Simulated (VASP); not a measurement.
# LiMg (P-6m2) in VASP: notebook

LiMg is run at these levels: r2SCAN; tasks: single point.

Everything below comes from runs of VASP 6.6.1. Logs are shortened: lines on timing, memory, paths and dates and some standing lists are left out, and cuts for length are marked.

## Step 1: The cell of the first run

The structure is hexagonal, space group P-6m2 (No. 187). Conventional cell: a = 3.056 Å, b = 3.056 Å, c = 4.940 Å, α = 90.00°, β = 90.00°, γ = 120.00°. Within 4.0 Å of Li (site symmetry -6m2) lie 6 Mg at 3.04 Å and 6 Li at 3.06 Å. Mg (site symmetry -6m2) has 6 Li at 3.04 Å and 6 Mg at 3.06 Å within 4.0 Å.

## Step 2: Single point, r2SCAN

The input, POSCAR:

```
LiMg
1.0
    3.0558033791      0.0000000000      0.0000000000
   -1.5279016895      2.6464033871      0.0000000000
    0.0000000000      0.0000000000      4.9402760841
Li Mg
1 1
Direct
    0.0000000000      0.0000000000      0.0000000000
    0.6666666667      0.3333333333      0.5000000000
```

The input, INCAR.step1:

```
PREC = Accurate
ENCUT = 520
ISMEAR = -1
SIGMA = 0.05
LREAL = F
LASPH = T
NELM = 80
NBANDS = 10
GGA = PE
ALGO = Normal
EDIFF = 1E-4
LWAVE = T
LCHARG = F
```

The input, INCAR.step2:

```
PREC = Accurate
ENCUT = 520
EDIFF = 1E-6
ISMEAR = -1
SIGMA = 0.05
LREAL = F
LASPH = T
NELM = 80
ALGO = Normal
ISIF = 2
LWAVE = F
LCHARG = F
METAGGA = R2SCAN
LMIXTAU = T
NBANDS = 10
ISTART = 1
```

The input, KPOINTS:

```
Automatic mesh
0
Gamma
  11 11 6
```

Potentials or basis: VASP PAW PBE potentials, release 64 (Li_sv, Mg).

The run is started by

```console
> cat potpaw_PBE.64/Li_sv/POTCAR potpaw_PBE.64/Mg/POTCAR > POTCAR
> cp INCAR.step1 INCAR
> mpirun -np 1 vasp_std > vasp.out
> cp INCAR.step2 INCAR
> mpirun -np 1 vasp_std > vasp.out
```

OUTCAR:

```text
PREC = Accurate
   ENCUT = 520
   EDIFF = 1E-6
   ISMEAR = -1
   LREAL = F
   LASPH = T
   NELM = 80
   ISIF = 2
   METAGGA = R2SCAN
   ISTART = 1

 ion  position               nearest neighbor table
   1  0.000  0.000  0.000-   2 3.04   2 3.04   2 3.04   2 3.04   2 3.04   2 3.04
   2  0.667  0.333  0.500-   1 3.04   1 3.04   1 3.04   1 3.04   1 3.04   1 3.04

  LATTYP: Found a hexagonal cell.
 ALAT       =     3.0558033791
 C/A-ratio  =     1.6166865047

  Lattice vectors:

 A1 = (   3.0558033791,   0.0000000000,   0.0000000000)
 A2 = (  -1.5279016895,   2.6464033871,   0.0000000000)
 A3 = (   0.0000000000,   0.0000000000,   4.9402760841)

Analysis of symmetry for initial positions (statically):
=====================================================================
 Subroutine PRICEL returns:
 Original cell was already a primitive cell.

 Routine SETGRP: Setting up the symmetry group for a
 hexagonal supercell.

 Subroutine GETGRP returns: Found 12 space group operations
 (whereof 12 operations were pure point group operations)
 out of a pool of 24 trial point group operations.

The static configuration has the point symmetry D_3h.

Analysis of symmetry for dynamics (positions and initial velocities):
=====================================================================
 Subroutine PRICEL returns:
 Original cell was already a primitive cell.

 Routine SETGRP: Setting up the symmetry group for a
 hexagonal supercell.

 Subroutine GETGRP returns: Found 12 space group operations
 (whereof 12 operations were pure point group operations)
 out of a pool of 24 trial point group operations.

The dynamic configuration has the point symmetry D_3h.

 Subroutine INISYM returns: Found 12 space group operations
 (whereof 12 operations are pure point group operations),
 and found     1 'primitive' translations

----------------------------------------------------------------------------------------

                                     Primitive cell

  volume of cell :      39.9515

  direct lattice vectors                    reciprocal lattice vectors
     3.055803379  0.000000000  0.000000000     0.327246186  0.188935671  0.000000000
    -1.527901689  2.646403387  0.000000000     0.000000000  0.377871342  0.000000000
     0.000000000  0.000000000  4.940276084     0.000000000  0.000000000  0.202417837

  length of vectors
     3.055803379  3.055803407  4.940276084     0.377871346  0.377871342  0.202417837

[... 79 lines left out ...]
   NELM   =     80;   NELMIN=  2; NELMDL=  0     # of ELM steps
   EDIFF  = 0.1E-05   stopping-criterion for ELM
   LREAL  =      F    real-space projection
   EDIFFG = 0.1E-04   stopping-criterion for IOM
   NSW    =      0    number of steps for IOM
   IBRION =     -1    ionic relax: 0-MD 1-quasi-New 2-CG
   NFREE  =      0    steps in history (QN), initial steepest desc. (CG)
   ISIF   =      2    stress and relaxation
   ISYM   =      2    0-nonsym 1-usesym 2-fastsym
   POTIM  = 0.5000    time-step for ionic-motion
   TEBEG  =    0.0;   TEEND  =   0.0 temperature during run
   PSTRESS=    0.0 pullay stress
   NELECT =       5.0000    total number of electrons
   NUPDOWN=      -1.0000    fix difference up-down
   EMIN   =  10.00;   EMAX   =-10.00  energy-range for DOS
   EFERMI =   0.00;   METHOD = LEGACY
   ISMEAR =    -1;   SIGMA  =   0.05  broadening in eV -4-tet -1-fermi 0-gaus
   EFERMI_NEDOS =   21; number of points for ismear=-14 and -15
   IALGO  =     38    algorithm
   IMIX   =      4    mixing-type and parameters
     AMIX     =   0.40;   BMIX     =  1.00
     AMIX_MAG =   1.60;   BMIX_MAG =  1.00
  volume/ion in A,a.u.               =      19.98       134.80
  Fermi-wavevector in a.u.,A,eV,Ry     =   0.818881  1.547460  9.123598  0.670566
  Thomas-Fermi vector in A             =   1.929586
   LORBIT       =      0    0 simple, 1 ext, 2 COOP (PROOUT), +10 PAW based schemes
   METAGGA = R2SCAN    functional components
   LHFCALC =     F    Hartree Fock is set to
   AEXX    =    0.0000 exact exchange contribution
   IVDW    =     0    specifies the selected vdW correction
   LEPSILON=     F    determine dielectric tensor
   LRPA    =     F    only Hartree local field effects (RPA)
 non-spin polarized calculation
  energy-cutoff  :      520.00
  volume of cell :       39.95
 maximum number of plane-waves:      1093
 NGX is ok and might be reduce to    24
   NGX = 11   NGY = 11   NGZ = 19

 number of electron       4.9999999 magnetization

 Free energy of the ion-electron system (eV)
  ---------------------------------------------------
  ext. energy  EPLUGINS =         0.00000000
  ---------------------------------------------------
  free energy    TOTEN  =        -6.57181437 eV

  energy without entropy =       -6.56380086  energy(sigma->0) =       -6.56780761

 E-fermi :   1.9475     XC(G=0):  -8.5600

 val. band max:        1.9097395540   @ k =   0.4545   0.0000   0.5000
 cond. band min:       1.9585012483   @ k =   0.4545   0.0000   0.3333
 fundamental gap:      0.0487616943
 Fermi energy:         1.9474659064

 k-point     1 :       0.0000    0.0000    0.0000
  band No.  band energies     occupation
      1     -45.8699      2.00000
      2      -4.3581      2.00000
      3       0.9476      2.00000
      4       3.3192      0.00000
      5      14.8866      0.00000
      6      14.8871      0.00000
      7      16.8073      0.00000
      8      16.8075      0.00000
      9      17.6056      0.00000
     10      19.0247      0.00000
[... 287 lines left out ...]
 k-point    24 :       0.1818    0.0909    0.1667
  band No.  band energies     occupation
      1     -45.8636      2.00000
      2      -3.0010      2.00000
      3       1.2439      2.00000
      4       5.3089      0.00000
      5       8.7240      0.00000
      6      10.6585      0.00000
      7      12.9340      0.00000
      8      14.4546      0.00000
      9      15.9873      0.00000
     10      16.4452      0.00000

 [... further k-points ...]
[... 5 lines left out ...]
  --------------------------------------------------------------------------------------
  -------------------------------------------------------------------------------------
  Total        0.3959786      0.3959786      0.3770077      0.0000000     -0.0000000      0.0000000
  in kB       15.8799694     15.8799698     15.1191772      0.0000000     -0.0000000      0.0000000
  external PRESSURE =      15.6263721 kB  Pullay stress =       0.0000000 kB

 VOLUME and BASIS-vectors are now :
 -----------------------------------------------------------------------------
  energy-cutoff  :      520.00
  volume of cell :       39.95
      direct lattice vectors                 reciprocal lattice vectors
     3.055803379  0.000000000  0.000000000     0.327246186  0.188935671  0.000000000
    -1.527901689  2.646403387  0.000000000     0.000000000  0.377871342  0.000000000
     0.000000000  0.000000000  4.940276084     0.000000000  0.000000000  0.202417837

 POSITION                                       TOTAL-FORCE (eV/Angst)
 -----------------------------------------------------------------------------------
      0.00000      0.00000      0.00000         0.000000      0.000000      0.000000
      1.52790      0.88213      2.47014        -0.000000      0.000000      0.000000
 -----------------------------------------------------------------------------------
    total drift:                               -0.000001      0.000000      0.000000

  FREE ENERGIE OF THE ION-ELECTRON SYSTEM (eV)
  ---------------------------------------------------
  free  energy   TOTEN  =        -6.5718143727 eV

  energy  without entropy=       -6.5638008553  energy(sigma->0) =       -6.56780761
```

OUTCAR.step1:

```text
PREC = Accurate
   ENCUT = 520
   ISMEAR = -1
   LREAL = F
   LASPH = T
   NELM = 80
[... 532 lines left out ...]
 -----------------------------------------------------------------------------------
      0.00000      0.00000      0.00000        -0.000000      0.000000      0.000000
      1.52790      0.88213      2.47014         0.000000      0.000000      0.000000
 -----------------------------------------------------------------------------------
    total drift:                                0.000000     -0.000000     -0.000000

  FREE ENERGIE OF THE ION-ELECTRON SYSTEM (eV)
  ---------------------------------------------------
  free  energy   TOTEN  =        -3.4623928727 eV

  energy  without entropy=       -3.4540989772  energy(sigma->0) =       -3.45824592
```

It took 49 s on 1 thread of Intel Xeon 6975P-C (Granite Rapids), shared host; peak memory 0.18 GiB.

What came out:

| Property | Result |
| --- | --- |
| Free energy | -6.5718 eV |
| Band gap on the k mesh | zero (an odd number of electrons rules out a gap without spin polarisation) |

Levels at points of the mesh, in eV from the Fermi level:
```tsv
k point	band 1	band 2	band 3	band 4	band 5	band 6	band 7
(0.00, 0.00, 0.00)	-47.82	-6.31	-1.00	1.37	12.94	12.94	14.86
(0.00, 0.00, 0.50)	-47.82	-5.73	-3.39	6.65	8.46	14.19	14.19
```

Caveat: the cutoff is under 1.25 times the usual one of these potentials, so pressure, stress and relaxed cells hold a basis-set (Pulay) error; the PAW data sets were made with another functional, which shifts forces and pressure a little.

## Step 3: Single point, r2SCAN

This run uses another cell than the first one, of 20.50 Å³/atom.

The input, POSCAR:

```
LiMg
1.0
    3.0823769162      0.0000000000      0.0000000000
   -1.5411884581      2.6694167455      0.0000000000
    0.0000000000      0.0000000000      4.9832371630
Li Mg
1 1
Direct
    0.0000000000      0.0000000000      0.0000000000
    0.6666666667      0.3333333333      0.5000000000
```

The input, INCAR.step1:

```
SYSTEM = LiMg
PREC = Accurate
ENCUT = 520
ISMEAR = -1
SIGMA = 0.05
LREAL = .FALSE.
LASPH = .TRUE.
NELM = 100
NBANDS = 10
GGA = PE
ALGO = Normal
EDIFF = 1E-4
LWAVE = .TRUE.
LCHARG = .FALSE.
```

The input, INCAR.step2:

```
SYSTEM = LiMg
PREC = Accurate
ENCUT = 520
EDIFF = 1E-7
ISMEAR = -1
SIGMA = 0.05
LREAL = .FALSE.
LASPH = .TRUE.
NELM = 100
ALGO = Normal
ISIF = 2
LWAVE = .FALSE.
LCHARG = .FALSE.
METAGGA = R2SCAN
LMIXTAU = .TRUE.
NBANDS = 10
ISTART = 1
```

The input, KPOINTS:

```
Automatic mesh
0
G
  11 11 6
  0 0 0
```

Potentials or basis: VASP PAW PBE potentials, release 64 (Li_sv, Mg).

The run is started by

```console
> cat potpaw_PBE.64/Li_sv/POTCAR potpaw_PBE.64/Mg/POTCAR > POTCAR
> cp INCAR.step1 INCAR
> mpirun -np 1 vasp_std > vasp.out
> cp INCAR.step2 INCAR
> mpirun -np 1 vasp_std > vasp.out
```

It took 53 s on 1 thread of Intel Xeon 6975P-C (Granite Rapids), shared host; peak memory 0.18 GiB.

It converged, with:

```
Free energy            : -6.5812 eV
Band gap on the k mesh : zero (an odd number of electrons rules out a gap without spin polarisation)
```

Levels at points of the mesh, in eV from the Fermi level:
| k point | band 1 | band 2 | band 3 | band 4 | band 5 | band 6 |
| --- | --- | --- | --- | --- | --- | --- |
| (0.00, 0.00, 0.00) | -47.92 | -6.23 | -0.98 | 1.34 | 12.75 | 12.75 |
| (0.00, 0.00, 0.50) | -47.92 | -5.66 | -3.34 | 6.55 | 8.31 | 13.99 |

Caveat: the cutoff is under 1.25 times the usual one of these potentials, so pressure, stress and relaxed cells hold a basis-set (Pulay) error; the PAW data sets were made with another functional, which shifts forces and pressure a little.

## Step 4: Single point, r2SCAN

This run uses another cell than the first one, of 21.03 Å³/atom.

The input, POSCAR:

```
LiMg
1.0
    3.1085000000      0.0000000000      0.0000000000
   -1.5542500000      2.6920400000      0.0000000000
    0.0000000000      0.0000000000      5.0254700000
Li Mg
1 1
Direct
    0.0000000000      0.0000000000      0.0000000000
    0.6666666667      0.3333333333      0.5000000000
```

The input, INCAR.step1:

```
SYSTEM = LiMg
PREC = Accurate ; ENCUT = 520
ISMEAR = -1 ; SIGMA = 0.05
LREAL = .FALSE. ; LASPH = .TRUE.
NELM = 100 ; NBANDS = 10
GGA = PE ; ALGO = Normal
EDIFF = 1E-4 ; LWAVE = .TRUE.
LCHARG = .FALSE.
```

The input, INCAR.step2:

```
SYSTEM = LiMg
PREC = Accurate ; ENCUT = 520
EDIFF = 1E-7 ; ISMEAR = -1
SIGMA = 0.05 ; LREAL = .FALSE.
LASPH = .TRUE. ; NELM = 100
ALGO = Normal ; ISIF = 2
LWAVE = .FALSE. ; LCHARG = .FALSE.
METAGGA = R2SCAN ; LMIXTAU = .TRUE.
NBANDS = 10 ; ISTART = 1
```

The input, KPOINTS:

```
regular mesh
0
G
  11 11 6
  0 0 0
```

The run is started by

```console
> cat potpaw_PBE.64/Li_sv/POTCAR potpaw_PBE.64/Mg/POTCAR > POTCAR
> cp INCAR.step1 INCAR
> mpirun -np 1 vasp_std > vasp.out
> cp INCAR.step2 INCAR
> mpirun -np 1 vasp_std > vasp.out
```

Wall time 49 s (1 thread of Intel Xeon 6975P-C (Granite Rapids), shared host); peak memory 0.18 GiB.

The run converged. Its results:

| Property | Result |
| --- | --- |
| Free energy | -6.5857 eV |
| Band gap on the k mesh | zero (an odd number of electrons rules out a gap without spin polarisation) |

Levels at points of the mesh, in eV from the Fermi level:
| k point | band 1 | band 2 | band 3 | band 4 | band 5 | band 6 | band 7 |
| --- | --- | --- | --- | --- | --- | --- | --- |
| (0.00, 0.00, 0.00) | -48.00 | -6.15 | -0.96 | 1.31 | 12.57 | 12.57 | 14.32 |
| (0.00, 0.00, 0.50) | -48.00 | -5.59 | -3.29 | 6.46 | 8.16 | 13.80 | 13.80 |

Caveat: the cutoff is under 1.25 times the usual one of these potentials, so pressure, stress and relaxed cells hold a basis-set (Pulay) error; the PAW data sets were made with another functional, which shifts forces and pressure a little.

## Step 5: Overview

```tsv
cell	gap on the mesh (eV)
a = 3.056, b = 3.056, c = 4.940 Å, angles 90.0, 90.0, 120.0°, 2 atoms	none
a = 3.082, b = 3.082, c = 4.983 Å, angles 90.0, 90.0, 120.0°, 2 atoms	none
a = 3.108, b = 3.109, c = 5.025 Å, angles 90.0, 90.0, 120.0°, 2 atoms	none
```

Alike in all rows: task single point; level r2SCAN; potentials or basis VASP PAW PBE potentials, release 64 (Li_sv, Mg); no spin polarisation; k mesh 11 × 11 × 6; cutoff (eV) 520; smearing fermi-dirac 0.05 eV.

Caveats: the cutoff is under 1.25 times the usual one of these potentials, so pressure, stress and relaxed cells hold a basis-set (Pulay) error; the PAW data sets were made with another functional, which shifts forces and pressure a little.

Total energies depend on the potentials used, so only differences within one code and one set of settings carry meaning.
